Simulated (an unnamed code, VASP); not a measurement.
## Cross-check of Ga12Ge13O44 (amorphous 32Ga2O3-68GeO2 (mol %)) between VASP and the unnamed code

Wanted: the spread between two codes on one cell, functional and k mesh. Of the first pair: The cell is taken from a series of runs on this material, whose earlier steps may have relaxed, scaled, displaced or heated it; both programs get it as it stands.

Calculated with the unnamed code; plane waves, with VASP 6.6.1 beside it; PBE.

### Step 1. Starting point

The cell holds 69 atoms: 12 Ga, 13 Ge and 44 O. Cell: a = 9.971 Å, b = 9.971 Å, c = 9.971 Å, α = 90.0°, β = 90.0°, γ = 90.0°. As first built, before any earlier steps moved the atoms or strained the cell (in the runner's words): 69 atoms (12 Fe, 13 Ge, 44 O) placed at random at 3.95 g/cm^3, melted at 5000 K for 10 ps at fixed volume with the Morse and Coulomb pair potential with partial charges (Pedone, Malavasi, Menziani, Cormack and Segre, J. Phys. Chem. B 110, 11780 (2006)). Quenched from 5000 K to 300 K at 20 K/ps and fixed volume, held 5 ps, then minimised at fixed cell. Then Fe was replaced by Ga and the cell scaled by 1.006 (the potential has no terms for the new elements, so the cell is a start for a DFT relaxation).

### Step 2. The unnamed code: single point, PBE, pair 1

The unnamed code runs on its PAW soft_1 files.

With cell and atoms fixed, the geometry can't cause a difference; cores, projectors, grids and the points listed under the comparison can.

input.yaml

```yaml
crystal:
  lattice:
    - [9.97147, 0.0, 0.0]
    - [0.0, 9.97147, 0.0]
    - [0.0, 0.0, 9.97147]
  atoms:
    - { symbol: Ga, position: [0.89911, 0.06658, 0.26282] }
    - { symbol: Ga, position: [0.22486, 0.91248, 0.82548] }
    - { symbol: Ga, position: [0.04077, 0.8832, 0.55722] }
    - { symbol: Ga, position: [0.32612, 0.67021, 0.04947] }
    - { symbol: Ga, position: [0.02847, 0.30299, 0.451] }
    - { symbol: Ga, position: [0.14805, 0.30218, 0.83957] }
    - { symbol: Ga, position: [0.26247, 0.57128, 0.72586] }
    - { symbol: Ga, position: [0.35876, 0.04874, 0.03595] }
    - { symbol: Ga, position: [0.03427, 0.11972, 0.98866] }
    - { symbol: Ga, position: [0.17383, 0.27556, 0.20818] }
    - { symbol: Ga, position: [0.67394, 0.11286, 0.98195] }
    - { symbol: Ga, position: [0.11573, 0.87947, 0.22651] }
    - { symbol: Ge, position: [0.57632, 0.63308, 0.32947] }
    - { symbol: Ge, position: [0.56364, 0.97526, 0.28647] }
    - { symbol: Ge, position: [0.97552, 0.56038, 0.68176] }
    - { symbol: Ge, position: [0.86373, 0.12983, 0.69688] }
    - { symbol: Ge, position: [0.56321, 0.81956, 0.89644] }
    - { symbol: Ge, position: [0.30998, 0.07957, 0.5113] }
    - { symbol: Ge, position: [0.78392, 0.38257, 0.19138] }
    - { symbol: Ge, position: [0.45465, 0.28776, 0.7436] }
    - { symbol: Ge, position: [0.89345, 0.84823, 0.97484] }
    - { symbol: Ge, position: [0.01373, 0.54038, 0.99788] }
    - { symbol: Ge, position: [0.63444, 0.5738, 0.66493] }
    - { symbol: Ge, position: [0.24962, 0.5822, 0.37622] }
    - { symbol: Ge, position: [0.47043, 0.33512, 0.06167] }
    - { symbol: O, position: [0.01336, 0.95999, 0.38675] }
    - { symbol: O, position: [0.26428, 0.88608, 0.09371] }
    - { symbol: O, position: [0.22557, 0.11333, 0.90326] }
    - { symbol: O, position: [0.9215, 0.68359, 0.93736] }
    - { symbol: O, position: [0.10854, 0.32508, 0.0269] }
    - { symbol: O, position: [0.04797, 0.7102, 0.64218] }
    - { symbol: O, position: [0.63885, 0.31023, 0.11136] }
    - { symbol: O, position: [0.55515, 0.42419, 0.70772] }
    - { symbol: O, position: [0.60095, 0.61144, 0.5009] }
    - { symbol: O, position: [0.58759, 0.80429, 0.30323] }
    - { symbol: O, position: [0.29553, 0.57883, 0.54383] }
    - { symbol: O, position: [0.19139, 0.18684, 0.4386] }
    - { symbol: O, position: [0.89402, 0.21032, 0.54988] }
    - { symbol: O, position: [0.0428, 0.44379, 0.57604] }
    - { symbol: O, position: [0.41984, 0.01706, 0.38603] }
    - { symbol: O, position: [0.16903, 0.4349, 0.3207] }
    - { symbol: O, position: [0.0659, 0.50014, 0.82731] }
    - { symbol: O, position: [0.88143, 0.45776, 0.07148] }
    - { symbol: O, position: [0.03415, 0.93217, 0.91048] }
    - { symbol: O, position: [0.90425, 0.96656, 0.66326] }
    - { symbol: O, position: [0.53827, 0.02967, 0.11709] }
    - { symbol: O, position: [0.14308, 0.61547, 0.08047] }
    - { symbol: O, position: [0.50599, 0.73358, 0.03142] }
    - { symbol: O, position: [0.10018, 0.0959, 0.17205] }
    - { symbol: O, position: [0.71482, 0.05253, 0.31277] }
    - { symbol: O, position: [0.35518, 0.2354, 0.14523] }
    - { symbol: O, position: [0.85187, 0.11947, 0.05688] }
    - { symbol: O, position: [0.40745, 0.1726, 0.62447] }
    - { symbol: O, position: [0.99026, 0.20005, 0.80283] }
    - { symbol: O, position: [0.80601, 0.55298, 0.6823] }
    - { symbol: O, position: [0.21785, 0.96714, 0.6178] }
    - { symbol: O, position: [0.90831, 0.2905, 0.28116] }
    - { symbol: O, position: [0.5831, 0.70434, 0.76817] }
    - { symbol: O, position: [0.72422, 0.89085, 0.93714] }
    - { symbol: O, position: [0.17506, 0.73559, 0.3456] }
    - { symbol: O, position: [0.29942, 0.37618, 0.76067] }
    - { symbol: O, position: [0.44083, 0.94243, 0.87183] }
    - { symbol: O, position: [0.69224, 0.51414, 0.26782] }
    - { symbol: O, position: [0.72256, 0.14724, 0.79512] }
    - { symbol: O, position: [0.93292, 0.87275, 0.14234] }
    - { symbol: O, position: [0.3939, 0.47833, 0.01686] }
    - { symbol: O, position: [0.27264, 0.71901, 0.84251] }
    - { symbol: O, position: [0.48508, 0.23825, 0.91194] }
    - { symbol: O, position: [0.4076, 0.58926, 0.29142] }
kpoints:
  mp_grid: { grid: [1, 1, 1] }
hamiltonian:
  xc: pbe
  pseudopotentials: { kind: paw, paw: { folder: soft_1 } }
scf:
  occupations: { method: fixed }
output:
  forces: true
```

The run is started by

```bash
> dft run input.yaml --threads 4 --pin off --max-ram 8192MiB --backend cpu --events-out ev --progress --plain --runs-dir out
```

Numbers of over 12 decimals in the logs are rounded to 6 here.

The log of the run:

```text
Engine: dft, aarch64-unknown-linux-gnu
Pseudopotentials: kind: paw
Pseudopotential: Ga, paw, valence charge 13, recommended cutoff 420 eV (normal), soft_1/Ga.paw
Pseudopotential: Ge, paw, valence charge 14, recommended cutoff 420 eV (normal), soft_1/Ge.paw
Pseudopotential: O, paw, valence charge 6, recommended cutoff 420 eV (normal), soft_1/O.paw
Functional definition: PBE
  parameter kappa = 0.804
  parameter beta = 0.066725
  exchange = pbe_x(kappa = kappa, mu = beta*pi^2/3)
  correlation = pbe_c(beta = beta)
Crystal: 69 atoms, lattice volume = 991.465 Å³
Basis set: ecut = 420 eV, 19381 PW (Γ), exchange–correlation on 144×144×144 points (8 copies of the dense FFT grid, shifted against one another)
Bands: 370, of which v1, the nominal top of the filled ones, is band 301 counted from 1 (300 counted from 0)
Symmetry: 1 space group operations
Space group: P1 (ITA 1), of the structure as read, at distance tolerance 1.0e-4 Å
k-points: 1
Non-local potential: Ga, projectors of the file, l = 0: 2, l = 1: 2, l = 2: 3, l = 3: 1
Non-local potential: Ge, projectors of the file, l = 0: 2, l = 1: 2, l = 2: 3, l = 3: 1
Non-local potential: O, projectors of the file, l = 0: 2, l = 1: 2, l = 2: 1
PAW form: soft (Blöchl's): semilocal exchange-correlation on the pseudo side does not see the compensation charge
PAW one-centre angular grid: Ga, 590 points (default); XC on 64 Gauss nodes
PAW one-centre angular grid: Ge, 590 points (default); XC on 64 Gauss nodes
PAW one-centre angular grid: O, 110 points (default); XC on 64 Gauss nodes
Initial density: superposition of atomic densities (chi_scale 0.1, normalization cell, long waves kept (reshape's long-wave potential 0.67 eV rms))
Initial wavefunctions: pseudopotential atomic-orbital guess
Functional: x = pbe(κ = 0.804, μ = 0.219515), c = pbe(β = 0.066725)
SCF iter   1: F=—  HF=-126210.390257 eV  |F-HF|=—  |Δ(HF+E_count)|=         —  Δρ=1.03e-1  dr2=6.89e1  ethr=3.10e-3  ⟨swp⟩=5.0  Hψ=1235  notcnv=0  defer=66
preconditioner: auto → Resta (q_TF=auto, 2.511 Å⁻¹)  ε∞=3.1  [insulator: Δε(μ)=1.262 eV  Ē_g=19.960 eV  n_scr=250 (ndim 8)  ℏωp=28.9 eV  f_vac=0.153  ε∞_Penn≈3.1]
SCF iter   2: F=—  HF=-126192.531914 eV  |F-HF|=—  |Δ(HF+E_count)|=    1.79e1  Δρ=4.51e-2  dr2=1.10e1  ethr=3.10e-3  ⟨swp⟩=3.0  Hψ=634  notcnv=0  defer=67
SCF iter   3: F=—  HF=-126189.394443 eV  |F-HF|=—  |Δ(HF+E_count)|=    3.14e0  Δρ=1.57e-2  dr2=2.29e0  ethr=1.83e-3  ⟨swp⟩=3.0  Hψ=427  notcnv=0  defer=67
SCF iter   4: F=—  HF=-126188.977709 eV  |F-HF|=—  |Δ(HF+E_count)|=   4.17e-1  Δρ=4.90e-3  dr2=2.21e-1  ethr=3.80e-4  ⟨swp⟩=2.0  Hψ=604  notcnv=0  defer=67
SCF iter   5: F=—  HF=-126189.025143 eV  |F-HF|=—  |Δ(HF+E_count)|=   4.74e-2  Δρ=2.94e-3  dr2=7.77e-2  ethr=3.67e-5  ⟨swp⟩=3.0  Hψ=545  notcnv=0  defer=67
SCF iter   6: F=—  HF=-126189.047572 eV  |F-HF|=—  |Δ(HF+E_count)|=   2.24e-2  Δρ=1.29e-3  dr2=1.84e-2  ethr=1.29e-5  ⟨swp⟩=2.0  Hψ=579  notcnv=0  defer=67
SCF iter   7: F=—  HF=-126189.047440 eV  |F-HF|=—  |Δ(HF+E_count)|=   1.32e-4  Δρ=3.44e-4  dr2=2.41e-3  ethr=3.05e-6  ⟨swp⟩=2.0  Hψ=609  notcnv=0  defer=67
SCF iter   8: F=—  HF=-126189.048694 eV  |F-HF|=—  |Δ(HF+E_count)|=   1.25e-3  Δρ=2.96e-4  dr2=9.45e-4  ethr=4.00e-7  ⟨swp⟩=2.0  Hψ=609  notcnv=0  defer=67
SCF iter   9: F=—  HF=-126189.048686 eV  |F-HF|=—  |Δ(HF+E_count)|=   7.68e-6  Δρ=9.02e-5  dr2=1.05e-4  ethr=1.57e-7  ⟨swp⟩=2.0  Hψ=540  notcnv=0  defer=64
SCF iter  10: F=—  HF=-126189.048695 eV  |F-HF|=—  |Δ(HF+E_count)|=   8.96e-6  Δρ=5.76e-5  dr2=3.17e-5  ethr=1.74e-8  ⟨swp⟩=2.0  Hψ=541  notcnv=0  defer=64
SCF iter  11: F=—  HF=-126189.049561 eV  |F-HF|=—  |Δ(HF+E_count)|=   8.66e-4  Δρ=2.13e-5  dr2=4.42e-6  ethr=5.27e-9  ⟨swp⟩=2.0  Hψ=657  notcnv=0  defer=64
SCF iter  12: F=—  HF=-126189.049563 eV  |F-HF|=—  |Δ(HF+E_count)|=   1.35e-6  Δρ=1.03e-5  dr2=1.04e-6  ethr=7.35e-10  ⟨swp⟩=2.0  Hψ=522  notcnv=0  defer=64
SCF iter  13: F=—  HF=-126189.049563 eV  |F-HF|=—  |Δ(HF+E_count)|=   2.69e-7  Δρ=5.28e-6  dr2=2.67e-7  ethr=1.72e-10  ⟨swp⟩=2.0  Hψ=533  notcnv=0  defer=64
SCF iter  14: F=-126189.049563 eV  HF=-126189.049563 eV  |F-HF|=1.85e-8  |Δ(HF+E_count)|=   2.41e-8  Δρ=2.24e-6  dr2=4.72e-8  ethr=1.66e-11  ⟨swp⟩=4.0  Hψ=1107  notcnv=0
SCF 1 converged in 14 iterations: F = -126189.049563 eV  dr2 = 4.72e-8
  greatest PAW one-centre occupation: 0.999 electrons in one spin orbital (limit 2), on the Ge atom at site 21 (counted from 0), in its partial waves of l = 2
SCF converged after 14 iterations
Free energy (F): -126189.049563 eV
Harris-Foulkes:  -126189.049563 eV  (|F-HF|=1.85e-8)
Internal energy: -126189.049563 eV  (E = F + TS)
E sigma→0 (E₀):  -126189.049563 eV
Fermi energy:    4.723058 eV
--- Per-component energies (eV) ---
  E_band       = -4574.192873
  E_kinetic    = 9918.107147
  E_local      = -82120.752180  (includes V_loc(G=0)·N_el)
  E_nonlocal   = 4211.013406
  E_hartree    = 39923.999146
  E_xc         = -4761.441282
  E_vxc        = -5441.871804  (∫ρ·V_xc dr)
  E_paw        = -57473.451970  (= ΣΔE_a)
  E_vpaw       = -10988.713900  (= ΣTr[D̂ρ^β])
  E_aug_tail   = 0.031838  (compensation charges beyond the density's cutoff)
  E_ewald      = -35886.555667
  E_smearing   = -0.000000  (= −TS)
  E_closure    = -0.000000  (closes the sum)
  Σ components = -126189.049563   (vs F -126189.049563, Δ=0.00e0)
--- Forces (eV/Å), atoms counted from 1 ---
  atom   1  Ga    -0.99621406    -0.60881638    -0.72806220
  atom   2  Ga     0.13413558    -0.03691628     0.08875817
  atom   3  Ga    -1.08135632     0.62064090     0.53339812
  atom   4  Ga     0.36720938    -0.15596605    -0.96165522
  atom   5  Ga    -0.62325889     0.38633787     1.99009966
  atom   6  Ga    -0.58467197    -0.35348344     0.34847261
  atom   7  Ga    -0.01777597     0.75468968    -1.03957443
  atom   8  Ga    -0.04908659    -0.67628979     0.19788213
  atom   9  Ga    -0.68626101    -0.31744607    -0.42796688
  atom  10  Ga     0.90574387     0.37604941    -0.94231717
  atom  11  Ga     1.77327552    -0.12045147    -0.37516323
  atom  12  Ga    -0.14598861    -0.60552601    -0.08825261
  atom  13  Ge    -0.44109738    -0.51292813     0.46224464
  atom  14  Ge     0.57555650     0.16394599     0.57381809
  atom  15  Ge    -1.08469621     0.14492818    -1.22893022
  atom  16  Ge     0.85483167    -0.15971067    -0.22066952
  atom  17  Ge    -0.05578859    -0.84832785     0.15157108
  atom  18  Ge    -0.14845352     0.33055382    -0.22870644
  atom  19  Ge    -0.37376040     0.86183050     0.37456519
  atom  20  Ge     0.18418459     0.49124251    -0.37693670
  atom  21  Ge     0.49210786    -0.54899424     0.17109717
  atom  22  Ge     0.21077741     0.66501972     0.72453024
  atom  23  Ge     0.47105845     0.49419446    -0.12887466
  atom  24  Ge     0.17898100     0.40474882     0.48254041
[...]
atom  62  O     -1.30637323     1.67641213    -0.54466341
  atom  63  O      0.18918228     0.44453793     0.20573259
  atom  64  O     -2.04018402     0.25003486     1.12972345
  atom  65  O      0.53091846     0.39257170     2.54132009
  atom  66  O     -0.50295310     1.68479720    -0.25737432
  atom  67  O      0.03485136    -0.27829491    -0.20204716
  atom  68  O      1.01248745    -1.80325146    -0.42682642
  atom  69  O      0.31932930    -0.25277077    -1.14400425
  max |Σ_I F_I| component: 3.35e-5 eV/Å
```

Elapsed: 14 s, on 4 threads of Arm Neoverse V1, shared host; peak memory 1.3 GiB.

In the SCF lines HF is the Harris–Foulkes energy and dr2 the Hartree energy of the density residual, in eV; the loop may stop once dr2 is under the threshold and the program's other checks hold. Hψ counts applications of the Hamiltonian.

### Step 3. VASP: single point, PBE, pair 1

The same cell, functional and mesh now go to VASP, with its own data sets.

Lines of VASP's logs that name or quote its potential files are left out.

INCAR

```
SYSTEM = Ga12Ge13O44
PREC = Accurate
ENCUT = 520
EDIFF = 1E-06
NELM = 120
ISMEAR = 0
SIGMA = 0.01
LREAL = Auto
ALGO = Normal
GGA = PE
NBANDS = 352
LORBIT = 11
LWAVE = .FALSE.
LCHARG = .FALSE.
ISIF = 2
LASPH = .TRUE.
GGA_COMPAT = .FALSE.
EFERMI = MIDGAP
NCORE = 2
```

POSCAR

```
Ga12Ge13O44
1.0
    9.9714700000      0.0000000000      0.0000000000
    0.0000000000      9.9714700000      0.0000000000
    0.0000000000      0.0000000000      9.9714700000
Ga Ge O
12 13 44
Direct
    0.8991100000      0.0665800000      0.2628200000
    0.2248600000      0.9124800000      0.8254800000
    0.0407700000      0.8832000000      0.5572200000
    0.3261200000      0.6702100000      0.0494700000
    0.0284700000      0.3029900000      0.4510000000
    0.1480500000      0.3021800000      0.8395700000
    0.2624700000      0.5712800000      0.7258600000
    0.3587600000      0.0487400000      0.0359500000
    0.0342700000      0.1197200000      0.9886600000
    0.1738300000      0.2755600000      0.2081800000
    0.6739400000      0.1128600000      0.9819500000
    0.1157300000      0.8794700000      0.2265100000
    0.5763200000      0.6330800000      0.3294700000
    0.5636400000      0.9752600000      0.2864700000
    0.9755200000      0.5603800000      0.6817600000
    0.8637300000      0.1298300000      0.6968800000
    0.5632100000      0.8195600000      0.8964400000
    0.3099800000      0.0795700000      0.5113000000
    0.7839200000      0.3825700000      0.1913800000
    0.4546500000      0.2877600000      0.7436000000
    0.8934500000      0.8482300000      0.9748400000
    0.0137300000      0.5403800000      0.9978800000
    0.6344400000      0.5738000000      0.6649300000
    0.2496200000      0.5822000000      0.3762200000
    0.4704300000      0.3351200000      0.0616700000
    0.0133600000      0.9599900000      0.3867500000
    0.2642800000      0.8860800000      0.0937100000
    0.2255700000      0.1133300000      0.9032600000
    0.9215000000      0.6835900000      0.9373600000
    0.1085400000      0.3250800000      0.0269000000
    0.0479700000      0.7102000000      0.6421800000
    0.6388500000      0.3102300000      0.1113600000
    0.5551500000      0.4241900000      0.7077200000
    0.6009500000      0.6114400000      0.5009000000
    0.5875900000      0.8042900000      0.3032300000
    0.2955300000      0.5788300000      0.5438300000
    0.1913900000      0.1868400000      0.4386000000
    0.8940200000      0.2103200000      0.5498800000
    0.0428000000      0.4437900000      0.5760400000
    0.4198400000      0.0170600000      0.3860300000
    0.1690300000      0.4349000000      0.3207000000
    0.0659000000      0.5001400000      0.8273100000
    0.8814300000      0.4577600000      0.0714800000
    0.0341500000      0.9321700000      0.9104800000
    0.9042500000      0.9665600000      0.6632600000
    0.5382700000      0.0296700000      0.1170900000
    0.1430800000      0.6154700000      0.0804700000
    0.5059900000      0.7335800000      0.0314200000
    0.1001800000      0.0959000000      0.1720500000
    0.7148200000      0.0525300000      0.3127700000
    0.3551800000      0.2354000000      0.1452300000
    0.8518700000      0.1194700000      0.0568800000
    0.4074500000      0.1726000000      0.6244700000
    0.9902600000      0.2000500000      0.8028300000
    0.8060100000      0.5529800000      0.6823000000
    0.2178500000      0.9671400000      0.6178000000
    0.9083100000      0.2905000000      0.2811600000
    0.5831000000      0.7043400000      0.7681700000
    0.7242200000      0.8908500000      0.9371400000
    0.1750600000      0.7355900000      0.3456000000
    0.2994200000      0.3761800000      0.7606700000
    0.4408300000      0.9424300000      0.8718300000
    0.6922400000      0.5141400000      0.2678200000
    0.7225600000      0.1472400000      0.7951200000
    0.9329200000      0.8727500000      0.1423400000
    0.3939000000      0.4783300000      0.0168600000
    0.2726400000      0.7190100000      0.8425100000
    0.4850800000      0.2382500000      0.9119400000
    0.4076000000      0.5892600000      0.2914200000
```

KPOINTS

```
Automatic mesh
0
Gamma
1 1 1
0 0 0
```

The projector-augmented-wave data sets are Ga_d, Ge_d and O (PBE family, release 64).

The run is started by

```bash
> mpirun -np 8 vasp_gam
```

The log of the run:

```text
[banner, memory and clock lines left out]
running    8 mpi-ranks, on    1 nodes
[...]
LDA part: xc-table for (Slater+PW92), standard interpolation
 POSCAR, INCAR and KPOINTS ok, starting setup
[...]
entering main loop
       N       E                     dE             d eps       ncg     rms          rms(c)
DAV:   1     0.182261714285E+05    0.18226E+05   -0.21040E+05   856   0.418E+03
DAV:   2     0.466393804339E+04   -0.13562E+05   -0.12578E+05   704   0.122E+03
DAV:   3     0.320788754183E+03   -0.43431E+04   -0.40796E+04   888   0.410E+02
DAV:   4    -0.412638821564E+03   -0.73343E+03   -0.71416E+03   832   0.185E+02
[...]
DAV:  17    -0.412219240758E+03   -0.30401E-05   -0.15822E-04  1032   0.505E-02    0.814E-03
DAV:  18    -0.412219242328E+03   -0.15694E-05   -0.38451E-05  1000   0.226E-02    0.719E-03
DAV:  19    -0.412219241988E+03    0.33909E-06   -0.68766E-06   648   0.145E-02
   1 F= -.41221924E+03 E0= -.41221924E+03  d E =0.000000E+00
```

Hardware: 8 MPI ranks of AMD EPYC 7R43 (Zen 3), shared host.

OUTCAR, selected parts (step 3):

```text
 POSITION                                       TOTAL-FORCE (eV/Angst)
 -----------------------------------------------------------------------------------
      8.96545      0.66390      2.62070        -1.006166     -0.602045     -0.716119
      2.24218      9.09877      8.23125         0.133213     -0.042059      0.077783
      0.40654      8.80680      5.55630        -1.078497      0.587012      0.529117
      3.25190      6.68298      0.49329         0.360566     -0.156648     -0.929371
      0.28389      3.02126      4.49713        -0.610796      0.401268      1.978946
      1.47628      3.01318      8.37175        -0.576510     -0.347666      0.305381
      2.61721      5.69650      7.23789        -0.019722      0.754085     -1.047253
      3.57736      0.48601      0.35847        -0.043212     -0.654132      0.202790
      0.34172      1.19378      9.85839        -0.701604     -0.309600     -0.435908
      1.73334      2.74774      2.07586         0.903655      0.376867     -0.893838
      6.72017      1.12538      9.79148         1.728736     -0.114561     -0.371875
      1.15400      8.76961      2.25864        -0.136103     -0.613468     -0.084137
      5.74676      6.31274      3.28530        -0.416080     -0.488866      0.504697
      5.62032      9.72478      2.85653         0.614800      0.120672      0.599569
[...]
-----------------------------------------------------------------------------------
    total drift:                                0.003785      0.004405     -0.011198

  FREE ENERGIE OF THE ION-ELECTRON SYSTEM (eV)
  ---------------------------------------------------
  free  energy   TOTEN  =      -412.2192419885 eV

  energy  without entropy=     -412.2192419885  energy(sigma->0) =     -412.21924199

[... 2 further parts left out ...]
```

The run ends at a pressure of -2.92 GPa, with forces up to 2.9 eV/Å.

### Step 4. Side by side

Known differences besides the potentials themselves: fixed occupations in the unnamed code, narrow Gaussian smearing in VASP; the cutoff is 420 eV in the unnamed code and 520 eV in VASP (PREC = Accurate, projectors in real space). Total energies have different zeros and are not compared.

Both answers:

```tsv
quantity	unnamed code	VASP	difference
gap on the k mesh (eV)	0.483	0.451	+0.032
```

Forces on 8 of the 69 atoms, those with the largest forces and the largest differences (eV/Å; atoms numbered as in POSCAR):

```tsv
atom	unnamed code x, y, z	VASP x, y, z
O36	0.630, -0.151, 1.853	0.616, -0.150, 1.758
O38	0.054, 1.274, -2.232	0.018, 1.224, -2.155
O41	-1.172, -2.108, -0.506	-1.155, -2.058, -0.479
O45	0.646, -2.338, -0.442	0.606, -2.268, -0.401
O48	-0.961, -1.378, 1.894	-0.903, -1.339, 1.852
O54	2.067, 0.987, 1.863	1.996, 0.963, 1.801
O64	-2.040, 0.250, 1.130	-1.998, 0.254, 1.066
O65	0.531, 0.393, 2.541	0.491, 0.387, 2.484
```

The forces differ by 30 meV/Å r.m.s., which is 3.5 % of the r.m.s. force of 0.857 eV/Å (both taken over all components). A gap on the mesh is an upper bound, since the band edges may lie between its points.

(Part 1 of 3 ends here.)

[Lines on the potential files, build, host, timing and source positions are cut from VASP's logs without a mark.]

[Logs are printed without paths, hosts, clocks, repeated set-up lines and the standing remarks that a program may print on its own settings, such as how far it seeks lower states.]

[Hosts, paths, dates, database ids (printed as entryN), source tags and the programs' standing remarks are cut or masked in the printed files.]

[VASP runs that did not converge can be left out without a line of their own.]
